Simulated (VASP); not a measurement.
# YbPd (Pm-3m) in VASP: settings compared

Aim: see how the results for YbPd move with the level of theory and the settings. Levels: PBEsol+D3(BJ), BLYP+D3(BJ), PBEsol. Tasks: single point.

All numbers are computed with VASP 6.6.1; they aren't measurements. Logs are shortened: lines on timing, memory, paths and dates and some standing lists are left out, and cuts for length are marked.

### 1 The cell of the first run

Symmetry: Pm-3m, No. 221, cubic system. The conventional cell has a = 3.372 Å, b = 3.372 Å, c = 3.372 Å, α = 90.00°, β = 90.00°, γ = 90.00°. Yb (site symmetry m-3m) has 8 Pd at 2.92 Å and 6 Yb at 3.37 Å within 3.8 Å. Pd (site symmetry m-3m) has 8 Yb at 2.92 Å and 6 Pd at 3.37 Å within 3.8 Å.

### 2 Single point, PBEsol+D3(BJ)

Contents of INCAR:

```
SYSTEM = YbPd
  PREC = Accurate
  ENCUT = 520
  EDIFF = 1E-7
  ISMEAR = -1
  SIGMA = 0.1
  LREAL = .FALSE.
  LASPH = .TRUE.
  NELM = 60
  ALGO = Normal
  ISIF = 2
  LWAVE = .FALSE.
  LCHARG = .FALSE.
  GGA = PS
  IVDW = 12
  NBANDS = 24
```

Contents of KPOINTS:

```
Automatic mesh
0
G
  8 8 8
  0 0 0
```

Contents of POSCAR:

```
YbPd
1.0
    3.3720694879      0.0000000000      0.0000000000
    0.0000000000      3.3720694879      0.0000000000
    0.0000000000      0.0000000000      3.3720694879
Yb Pd
1 1
Direct
    0.5000000000      0.5000000000      0.5000000000
    0.0000000000      0.0000000000      0.0000000000
```

Potentials or basis: VASP PAW PBE potentials, release 64 (Yb, Pd).

Started as:

```
cat potpaw_PBE.64/Yb/POTCAR potpaw_PBE.64/Pd/POTCAR > POTCAR
mpirun -np 1 vasp_std > vasp.out
```

OUTCAR:

```text
SYSTEM = YbPd
   PREC = Accurate
   ENCUT = 520
   EDIFF = 1E-7
   ISMEAR = -1
   LREAL = .FALSE.
   LASPH = .TRUE.
   NELM = 60
   ISIF = 2
   GGA = PS
   IVDW = 12
 IVDW          = 12

 ion  position               nearest neighbor table
   1  0.500  0.500  0.500-   2 2.92   2 2.92   2 2.92   2 2.92   2 2.92   2 2.92   2 2.92   2 2.92

   2  0.000  0.000  0.000-   1 2.92   1 2.92   1 2.92   1 2.92   1 2.92   1 2.92   1 2.92   1 2.92

  LATTYP: Found a simple cubic cell.
 ALAT       =     3.3720694879

  Lattice vectors:

 A1 = (   3.3720694879,   0.0000000000,   0.0000000000)
 A2 = (   0.0000000000,   3.3720694879,   0.0000000000)
 A3 = (   0.0000000000,   0.0000000000,   3.3720694879)

Analysis of symmetry for initial positions (statically):
=====================================================================
 Subroutine PRICEL returns:
 Original cell was already a primitive cell.

 Routine SETGRP: Setting up the symmetry group for a
 simple cubic supercell.

 Subroutine GETGRP returns: Found 48 space group operations
 (whereof 48 operations were pure point group operations)
 out of a pool of 48 trial point group operations.

The static configuration has the point symmetry O_h .

Analysis of symmetry for dynamics (positions and initial velocities):
=====================================================================
 Subroutine PRICEL returns:
 Original cell was already a primitive cell.

 Routine SETGRP: Setting up the symmetry group for a
 simple cubic supercell.

 Subroutine GETGRP returns: Found 48 space group operations
 (whereof 48 operations were pure point group operations)
 out of a pool of 48 trial point group operations.

The dynamic configuration has the point symmetry O_h .

 Subroutine INISYM returns: Found 48 space group operations
 (whereof 48 operations are pure point group operations),
 and found     1 'primitive' translations

----------------------------------------------------------------------------------------

                                     Primitive cell

  volume of cell :      38.3433

  direct lattice vectors                    reciprocal lattice vectors
     3.372069488  0.000000000  0.000000000     0.296553794  0.000000000  0.000000000
     0.000000000  3.372069488  0.000000000     0.000000000  0.296553794  0.000000000
     0.000000000  0.000000000  3.372069488     0.000000000  0.000000000  0.296553794

  length of vectors
     3.372069488  3.372069488  3.372069488     0.296553794  0.296553794  0.296553794

  position of ions in fractional coordinates (direct lattice)
     0.500000000  0.500000000  0.500000000
     0.000000000  0.000000000  0.000000000

  ion indices of the primitive-cell ions
   primitive index   ion index
                 1           1
                 2           2

----------------------------------------------------------------------------------------

 KPOINTS: Automatic mesh

Automatic generation of k-mesh.
 Grid dimensions read from file:
 generate k-points for:    8    8    8

 Generating k-lattice:

  Cartesian coordinates                     Fractional coordinates (reciprocal lattice)
     0.037069224  0.000000000  0.000000000     0.125000000  0.000000000  0.000000000
     0.000000000  0.037069224  0.000000000     0.000000000  0.125000000  0.000000000
     0.000000000  0.000000000  0.037069224     0.000000000  0.000000000  0.125000000

  Length of vectors
     0.037069224  0.037069224  0.037069224

  Shift w.r.t. Gamma in fractional coordinates (k-lattice)
     0.000000000  0.000000000  0.000000000

 Subroutine IBZKPT returns following result:
 ===========================================

 Found     35 irreducible k-points:

 Following reciprocal coordinates:
            Coordinates               Weight
  0.000000  0.000000  0.000000      1.000000
  0.125000  0.000000  0.000000      6.000000
  0.250000  0.000000  0.000000      6.000000
  0.375000  0.000000  0.000000      6.000000
  0.500000  0.000000  0.000000      3.000000
  0.125000  0.125000  0.000000     12.000000
[... 16 lines left out ...]
  0.375000  0.375000  0.125000     24.000000
  0.500000  0.375000  0.125000     24.000000
 [... further k-points ...]
   k-points           NKPTS =     35   k-points in BZ     NKDIM =     35   number of bands    NBANDS=     24
   number of dos      NEDOS =    301   number of ions     NIONS =      2
   total plane-waves  NPLWV =  21952
   dimension x,y,z NGX =    28 NGY =   28 NGZ =   28
   dimension x,y,z NGXF=    56 NGYF=   56 NGZF=   56
   ions per type =               1   1
   NGX,Y,Z   is equivalent  to a cutoff of  13.80, 13.80, 13.80 a.u.
   NGXF,Y,Z  is equivalent  to a cutoff of  27.61, 27.61, 27.61 a.u.
 SYSTEM =  YbPd
   PREC   = accura    normal or accurate (medium, high low for compatibility)
   ISTART =      0    job   : 0-new  1-cont  2-samecut
   ICHARG =      2    charge: 1-file 2-atom 10-const
   ISPIN  =      1    spin polarized calculation?
   LNONCOLLINEAR =      F non collinear calculations
   LSORBIT =      F    spin-orbit coupling
   LASPH  =      T    aspherical Exc in radial PAW
   ENCUT  =  520.0 eV  38.22 Ry    6.18 a.u.   6.27  6.27  6.27*2*pi/ulx,y,z
   NELM   =     60;   NELMIN=  2; NELMDL= -5     # of ELM steps
   EDIFF  = 0.1E-06   stopping-criterion for ELM
   LREAL  =      F    real-space projection
   EDIFFG = 0.1E-05   stopping-criterion for IOM
   NSW    =      0    number of steps for IOM
   IBRION =     -1    ionic relax: 0-MD 1-quasi-New 2-CG
   NFREE  =      0    steps in history (QN), initial steepest desc. (CG)
   ISIF   =      2    stress and relaxation
   ISYM   =      2    0-nonsym 1-usesym 2-fastsym
   POTIM  = 0.5000    time-step for ionic-motion
   TEBEG  =    0.0;   TEEND  =   0.0 temperature during run
   PSTRESS=    0.0 pullay stress
   NELECT =      34.0000    total number of electrons
   NUPDOWN=      -1.0000    fix difference up-down
   EMIN   =  10.00;   EMAX   =-10.00  energy-range for DOS
   EFERMI =   0.00;   METHOD = LEGACY
   ISMEAR =    -1;   SIGMA  =   0.10  broadening in eV -4-tet -1-fermi 0-gaus
   EFERMI_NEDOS =   21; number of points for ismear=-14 and -15
   IALGO  =     38    algorithm
   IMIX   =      4    mixing-type and parameters
     AMIX     =   0.40;   BMIX     =  1.00
     AMIX_MAG =   1.60;   BMIX_MAG =  1.00
  volume/ion in A,a.u.               =      19.17       129.38
  Fermi-wavevector in a.u.,A,eV,Ry     =   1.572792  2.972146 33.656387  2.473675
  Thomas-Fermi vector in A             =   2.674173
   LORBIT       =      0    0 simple, 1 ext, 2 COOP (PROOUT), +10 PAW based schemes
   GGA     = PS    functional components
   LHFCALC =     F    Hartree Fock is set to
   AEXX    =    0.0000 exact exchange contribution
   IVDW    =    12    specifies the selected vdW correction
   LEPSILON=     F    determine dielectric tensor
   LRPA    =     F    only Hartree local field effects (RPA)
 non-spin polarized calculation
  energy-cutoff  :      520.00
  volume of cell :       38.34
 maximum number of plane-waves:      1064
 NGX is ok and might be reduce to    28
   NGX = 13   NGY = 13   NGZ = 13

 number of electron      34.0000007 magnetization

 Free energy of the ion-electron system (eV)
  ---------------------------------------------------
  ext. energy  EPLUGINS =         0.00000000
  ---------------------------------------------------
  free energy    TOTEN  =       -11.42709277 eV

  energy without entropy =      -11.27289366  energy(sigma->0) =      -11.34999322

 E-fermi :   5.5568     XC(G=0): -12.3145

 val. band max:        5.5353402963   @ k =   0.5000   0.0000   0.0000
 cond. band min:       5.5650933265   @ k =   0.5000   0.2500   0.2500
 fundamental gap:      0.0297530302
 Fermi energy:         5.5567590439

 k-point     1 :       0.0000    0.0000    0.0000
  band No.  band energies     occupation
      1     -45.7785      2.00000
      2     -17.8752      2.00000
      3     -17.8752      2.00000
      4     -17.8752      2.00000
      5      -0.9948      2.00000
      6       1.2409      2.00000
[... 16 lines left out ...]
     23      13.8673      0.00000
     24      13.8673      0.00000

 k-point     2 :       0.1250    0.0000    0.0000
  band No.  band energies     occupation
      1     -45.7753      2.00000
      2     -17.9511      2.00000
      3     -17.8707      2.00000
      4     -17.8707      2.00000
      5      -0.6831      2.00000
      6       1.3165      2.00000
[... 16 lines left out ...]
     23      13.1168      0.00000
     24      15.5820      0.00000

 k-point     3 :       0.2500    0.0000    0.0000
  band No.  band energies     occupation
      1     -45.7678      2.00000
      2     -18.1295      2.00000
      3     -17.8597      2.00000
      4     -17.8597      2.00000
      5       0.1801      2.00000
      6       1.5118      2.00000
[... 16 lines left out ...]
     23      12.8332      0.00000
     24      17.6777      0.00000

 k-point     4 :       0.3750    0.0000    0.0000
  band No.  band energies     occupation
      1     -45.7603      2.00000
      2     -18.3012      2.00000
      3     -17.8488      2.00000
      4     -17.8488      2.00000
      5       1.3434      2.00000
      6       1.7293      2.00000
[... 16 lines left out ...]
     23      13.3330      0.00000
     24      18.9445      0.00000

 k-point     5 :       0.5000    0.0000    0.0000
  band No.  band energies     occupation
      1     -45.7571      2.00000
      2     -18.3706      2.00000
      3     -17.8442      2.00000
      4     -17.8442      2.00000
      5       1.8274      2.00000
      6       1.9631      2.00000
[... 451 lines left out ...]
 k-point    22 :       0.5000    0.2500    0.1250
  band No.  band energies     occupation
      1     -45.7448      2.00000
      2     -18.3165      2.00000
      3     -18.0608      2.00000
      4     -17.8860      2.00000
      5       1.6570      2.00000
      6       1.7897      2.00000
[... 16 lines left out ...]
     23      14.5323      0.00000
     24      16.9449      0.00000

 k-point    23 :       0.3750    0.3750    0.1250
  band No.  band energies     occupation
      1     -45.7408      2.00000
      2     -18.2308      2.00000
      3     -18.2182      2.00000
      4     -17.8757      2.00000
      5       1.4470      2.00000
      6       1.6688      2.00000
[... 16 lines left out ...]
     23      14.7157      0.00000
     24      16.0623      0.00000

 k-point    24 :       0.5000    0.3750    0.1250
  band No.  band energies     occupation
      1     -45.7380      2.00000
      2     -18.2873      2.00000
      3     -18.2133      2.00000
      4     -17.8687      2.00000
      5       1.4156      2.00000
      6       1.5659      2.00000
[... 16 lines left out ...]
     23      14.5627      0.00000
     24      16.1197      0.00000

 [... further k-points ...]

------------------------ aborting loop because EDIFF is reached ----------------------------------------

 Edisp (eV)   -1.15423

 E8    (eV) :    -0.8322

  FORCE on cell =-STRESS in cart. coord.  units (eV):
  Direction    XX          YY          ZZ          XY          YZ          ZX
  --------------------------------------------------------------------------------------
  -------------------------------------------------------------------------------------
  Total      -0.04567    -0.04567    -0.04567    -0.00000    -0.00000     0.00000
  in kB      -1.90813    -1.90813    -1.90813    -0.00000    -0.00000     0.00000
  external pressure =       -1.91 kB  Pullay stress =        0.00 kB

 VOLUME and BASIS-vectors are now :
 -----------------------------------------------------------------------------
  energy-cutoff  :      520.00
  volume of cell :       38.34
      direct lattice vectors                 reciprocal lattice vectors
     3.372069488  0.000000000  0.000000000     0.296553794  0.000000000  0.000000000
     0.000000000  3.372069488  0.000000000     0.000000000  0.296553794  0.000000000
     0.000000000  0.000000000  3.372069488     0.000000000  0.000000000  0.296553794

 POSITION                                       TOTAL-FORCE (eV/Angst)
 -----------------------------------------------------------------------------------
      1.68603      1.68603      1.68603         0.000000      0.000000      0.000000
      0.00000      0.00000      0.00000         0.000000      0.000000      0.000000
 -----------------------------------------------------------------------------------
    total drift:                                0.000000      0.000000      0.000000

  FREE ENERGIE OF THE ION-ELECTRON SYSTEM (eV)
  ---------------------------------------------------
  free  energy   TOTEN  =       -12.5813230143 eV

  energy  without entropy=      -12.4271239066  energy(sigma->0) =      -12.50422346
```

It took 49 s on 1 thread of Intel Xeon Platinum 8488C (Sapphire Rapids), shared host; peak memory 0.2 GiB.

What came out:

```
Free energy                : -12.5813 eV
Pressure                   : -0.2 GPa
Band gap on the k mesh     : zero (bands 17 and 18 overlap by 0.29 eV)
Dispersion energy per atom : -0.577 eV
```

Levels at points of the mesh, in eV from the Fermi level:
| k point | band 13 | band 14 | band 15 | band 16 | band 17 | band 18 | band 19 | band 20 | band 21 | band 22 |
| --- | --- | --- | --- | --- | --- | --- | --- | --- | --- | --- |
| (0.00, 0.00, 0.00) | -0.47 | -0.45 | -0.45 | -0.45 | -0.41 | 2.77 | 2.77 | 7.63 | 7.63 | 7.63 |
| (0.50, 0.00, 0.00) | -0.39 | -0.35 | -0.30 | -0.30 | -0.25 | -0.02 | 1.46 | 3.42 | 3.42 | 6.93 |
| (0.50, 0.50, 0.00) | -0.46 | -0.46 | -0.37 | -0.35 | -0.24 | 1.88 | 1.88 | 3.23 | 6.46 | 6.46 |
| (0.50, 0.50, 0.50) | -0.52 | -0.46 | -0.46 | -0.46 | -0.38 | -0.38 | -0.38 | 5.14 | 9.12 | 9.16 |

Caveat: the PAW data sets were made with another functional, which shifts forces and pressure a little; spin-orbit coupling is left out, which moves the levels of the heavy elements.

[end of part 1 of 2]

The gap in the log of VASP goes by the Fermi energy; the results here count the filled bands.